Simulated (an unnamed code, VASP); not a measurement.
# BP: VASP beside the unnamed code, part 2 of 2

One calculation is typed for both programs; each brings its own data sets. How far apart do they land? The cell is taken from a series of runs on this material, whose earlier steps may have relaxed, scaled, displaced or heated it; both programs get it as it stands.

VASP 6.6.1 and the unnamed code.

So far: Set-up; VASP: dielectric response, PBEsol.

## Step 3: unnamed code: dielectric response, PBEsol

Level of this step: the unnamed code beside VASP: Kohn-Sham DFT, plane waves, PBEsol (unnamed code).

The unnamed code runs on its PAW soft_1 files.

The same cell, functional and mesh now go to the unnamed code, which takes its cutoff from its data sets.

The input, input.yaml:

```yaml
crystal:
  lattice:
    - [0.0, 2.2601344618, 2.2601344618]
    - [2.2601344618, 0.0, 2.2601344618]
    - [2.2601344618, 2.2601344618, 0.0]
  atoms:
    - { symbol: B, position: [0.0, 0.0, 0.0] }
    - { symbol: P, position: [0.25, 0.25, 0.25] }
kpoints:
  mp_grid: { grid: [9, 9, 9] }
scf:
  occupations: { method: fixed }
hamiltonian:
  xc: pbesol
  pseudopotentials: { kind: paw, paw: { folder: soft_1 }, xc_functional: pbe }
dielectric: {}
```

On the command line:

```
> dft run input.yaml --threads 4 --pin off --max-ram 8192MiB --backend cpu --events-out ev --progress --plain --runs-dir out
```

Numbers of over 12 decimals in the logs are rounded to 6 here.

The log of the run:

```text
Engine: dft, x86_64-unknown-linux-gnu
Pseudopotentials: kind: paw
Pseudopotential: B, paw, valence charge 3, recommended cutoff 420 eV (normal), soft_1/B.paw
Pseudopotential: P, paw, valence charge 5, recommended cutoff 420 eV (normal), soft_1/P.paw
Functional definition: PBEsol
  exchange = pbesol_x
  correlation = pbesol_c
Crystal: 2 atoms, lattice volume = 23.090 Å³
Basis set: ecut = 420 eV, 459 PW (Γ), exchange–correlation on 48×48×48 points (8 copies of the dense FFT grid, shifted against one another)
Bands: 8, of which v1, the nominal top of the filled ones, is band 4 counted from 1 (3 counted from 0)
Symmetry: 24 space group operations
k-points: 125 of 729 (irreducible under 4 space group operations, time reversal used)
Non-local potential: B, projectors of the file, l = 0: 2, l = 1: 2, l = 2: 1
Non-local potential: P, projectors of the file, l = 0: 2, l = 1: 2, l = 2: 1
PAW form: soft (Blöchl's): semilocal exchange-correlation on the pseudo side does not see the compensation charge
PAW frozen core: B, regenerated for the run's functional, and the local potential with it (the file was generated under x = pbe(κ = 0.804, μ = 0.219515), c = pbe(β = 0.066725))
PAW frozen core: P, regenerated for the run's functional, and the local potential with it (the file was generated under x = pbe(κ = 0.804, μ = 0.219515), c = pbe(β = 0.066725))
PAW one-centre angular grid: B, 110 points (default); XC on 64 Gauss nodes
PAW one-centre angular grid: P, 110 points (default); XC on 64 Gauss nodes
Initial density: superposition of atomic densities (chi_scale 0.1, normalization cell, long waves kept (reshape's long-wave potential 0.00 eV rms))
Initial wavefunctions: pseudopotential atomic-orbital guess
Functional: x = pbesol(κ = 0.804, μ = 0.123457), c = pbesol(β = 0.046)
SCF iter   1: F=—  HF=-894.316149 eV  |F-HF|=—  |Δ(HF+E_count)|=         —  Δρ=9.10e-2  dr2=2.12e0  ethr=3.10e-3  ⟨swp⟩=5.1  Hψ=7281  notcnv=0  defer=227
preconditioner: auto → none  [insulator: Δε(μ)=1.905 eV  Ē_g=13.005 eV  n_scr=0 (ndim 8)  ℏωp=21.9 eV  f_vac=0.000  ε∞_Penn≈3.8]
SCF iter   2: F=—  HF=-893.635234 eV  |F-HF|=—  |Δ(HF+E_count)|=   6.81e-1  Δρ=2.92e-2  dr2=1.44e-1  ethr=3.10e-3  ⟨swp⟩=2.3  Hψ=2766  notcnv=0  defer=194
SCF iter   3: F=—  HF=-893.593468 eV  |F-HF|=—  |Δ(HF+E_count)|=   4.18e-2  Δρ=1.12e-2  dr2=1.79e-2  ethr=1.80e-3  ⟨swp⟩=3.0  Hψ=1765  notcnv=0  defer=235
SCF iter   4: F=—  HF=-893.589064 eV  |F-HF|=—  |Δ(HF+E_count)|=   4.40e-3  Δρ=1.38e-3  dr2=2.10e-4  ethr=2.23e-4  ⟨swp⟩=2.8  Hψ=1569  notcnv=0  defer=239
SCF iter   5: F=—  HF=-893.589061 eV  |F-HF|=—  |Δ(HF+E_count)|=   2.92e-6  Δρ=8.19e-5  dr2=6.99e-7  ethr=2.62e-6  ⟨swp⟩=2.7  Hψ=1616  notcnv=0  defer=239
SCF iter   6: F=—  HF=-893.589062 eV  |F-HF|=—  |Δ(HF+E_count)|=   1.12e-6  Δρ=6.69e-6  dr2=6.25e-9  ethr=8.73e-9  ⟨swp⟩=2.4  Hψ=1437  notcnv=0  defer=219
SCF iter   7: F=-893.589062 eV  HF=-893.589062 eV  |F-HF|=5.68e-12  |Δ(HF+E_count)|=   4.86e-9  Δρ=4.18e-7  dr2=2.99e-11  ethr=1.25e-12  ⟨swp⟩=4.9  Hψ=6639  notcnv=0
SCF 1 converged in 7 iterations: F = -893.589062 eV  dr2 = 2.99e-11
  greatest PAW one-centre occupation: 0.763 electrons in one spin orbital (limit 2), on the P atom at site 1 (counted from 0), in its partial waves of l = 0
NSCF: frozen V_eff on 6 k-points
DFPT response loops at Γ: preconditioner auto → none (the input reference at scf.mixing.eps_inf says where Resta's filter doesn't serve); β = 0.50; Broyden in place of MSR1
── the response to a field inside a basis, on 10×10×10 k-points: an SCF that follows is theirs, and a resumed run solves both again ──
Bands: 5, of which v1, the nominal top of the filled ones, is band 4 counted from 1 (3 counted from 0)
k-points: 110 of 1000 (irreducible under 6 space group operations, time reversal used)
Initial density: handed on by an earlier stage of this run
Initial wavefunctions: pseudopotential atomic-orbital guess (no wavefunctions were taken with the density)
Eigensolver: Dense (110 Hₖ)
SCF iter   1: F=—  HF=-893.589835 eV  |F-HF|=—  |Δ(HF+E_count)|=         —  Δρ=8.96e-5  dr2=4.46e-7  ethr=1.00e-1
preconditioner: auto → none  [insulator: Δε(μ)=1.338 eV  Ē_g=9.879 eV  n_scr=0 (ndim 8)  ℏωp=21.9 eV  f_vac=0.000  ε∞_Penn≈5.9]
SCF iter   2: F=-893.589836 eV  HF=-893.589835 eV  |F-HF|=1.58e-7  |Δ(HF+E_count)|=   4.26e-7  Δρ=4.43e-5  dr2=8.18e-8  ethr=5.57e-9
SCF 1 converged in 2 iterations: F = -893.589836 eV  dr2 = 8.18e-8
DFPT response loops at Γ: mixed as the last ones told, above
SCF converged after 7 iterations
Free energy (F): -893.589062 eV
Harris-Foulkes:  -893.589062 eV  (|F-HF|=5.68e-12)
Internal energy: -893.589062 eV  (E = F + TS)
E sigma→0 (E₀):  -893.589062 eV
Fermi energy:    9.364143 eV
--- Per-component energies (eV) ---
  E_band       = 22.443986
  E_kinetic    = 120.903335
  E_local      = -60.376076  (includes V_loc(G=0)·N_el)
  E_nonlocal   = 40.048666
  E_hartree    = 16.691063
  E_xc         = -106.106266
  E_vxc        = -101.303525  (∫ρ·V_xc dr)
  E_paw        = -618.199220  (= ΣΔE_a)
  E_vpaw       = -10.210514  (= ΣTr[D̂ρ^β])
  E_aug_tail   = 0.000006  (compensation charges beyond the density's cutoff)
  E_ewald      = -286.611379
  E_core_change = 0.060807  (= ΣΔE_core)
  E_smearing   = -0.000000  (= −TS)
  E_closure    = -0.000000  (closes the sum)
  Σ components = -893.589062   (vs F -893.589062, Δ=0.00e0)
--- Band table (eV; the first three rows and the last of 125) ---
  k-point 0: bands = ["-6.2264", "9.3641", "9.3641", "9.3641", "12.7438", "12.7438", "12.7438", "16.8784"]
  k-point 1: bands = ["-6.0014", "7.8023", "9.0055", "9.0055", "13.2335", "13.2384", "13.2384", "17.4950"]
  k-point 2: bands = ["-5.3369", "5.1320", "8.3763", "8.3763", "13.3852", "13.9970", "13.9970", "18.7321"]
  k-point 124: bands = ["-2.6398", "2.2852", "3.6435", "6.2500", "13.6406", "15.2000", "16.6514", "18.8297"]
--- Dielectric response (ions clamped): 3 representative field directions + reference, inside a basis on a mesh of 1000 k-points (Σ response iterations 12) ---
  ε∞ (high-frequency dielectric tensor):
        9.304433    -0.000000     0.000000
       -0.000000     9.304433     0.000000
        0.000000     0.000000     9.304433
  Born effective charges Z* (e; rows j = field, columns β = displacement):
    site 0:
        -0.56315   -0.00000    0.00000
        -0.00000   -0.56315    0.00000
         0.00000   -0.00000   -0.56315
    site 1:
         0.56315    0.00000   -0.00000
         0.00000    0.56315   -0.00000
        -0.00000    0.00000    0.56315
  Z* charge neutrality: 3.770e-5 e pre-enforcement
  solved inside a basis spanned on kpoints, on 10×10×10 k-points, its susceptibility summed on 14×14×14: ε∞ is read to err by 2.7e-2, Z* by 5.4e-3 e (field_mesh: kpoints solves on kpoints); Z* is corrected for what the basis lacks
```

Wall time 4.7 s (4 threads of AMD EPYC 7B13 (Zen 3), shared host); peak memory 0.45 GiB.

## Step 4: Comparison

Known differences besides the potentials themselves: fixed occupations in the unnamed code, narrow Gaussian smearing in VASP; VASP's response is taken on the typed mesh, the unnamed code refines its own for the field response alone; the unnamed code makes its cores anew for this functional, VASP keeps those of its PBE data sets. Total energies have different zeros and are not compared.

Both answers:

```csv
quantity,unnamed code,VASP,difference
ε∞ xx,9.30,9.51,-2.21 %
ε∞ yy,9.30,9.51,-2.21 %
ε∞ zz,9.30,9.51,-2.21 %
```

## Step 5: Summary of results

```
difference in ε∞ xx (dielectric response, PBEsol) : -2.2 %
```

What this shows: The difference in ε∞ xx is -2.2 % (dielectric response, PBEsol), within the 5 % picked in this series as the mark of a large difference. How closely two codes agree says nothing of how well the functional describes the real material.

[Lines on the potential files, build, host, timing and source positions are cut from VASP's logs without a mark.]

[Logs are printed without paths, hosts, clocks, repeated set-up lines and the standing remarks that a program may print on its own settings, such as how far it seeks lower states.]

[Hosts, paths, dates, database ids (printed as entryN), source tags and the programs' standing remarks are cut or masked in the printed files.]

[VASP runs that did not converge can be left out without a line of their own.]
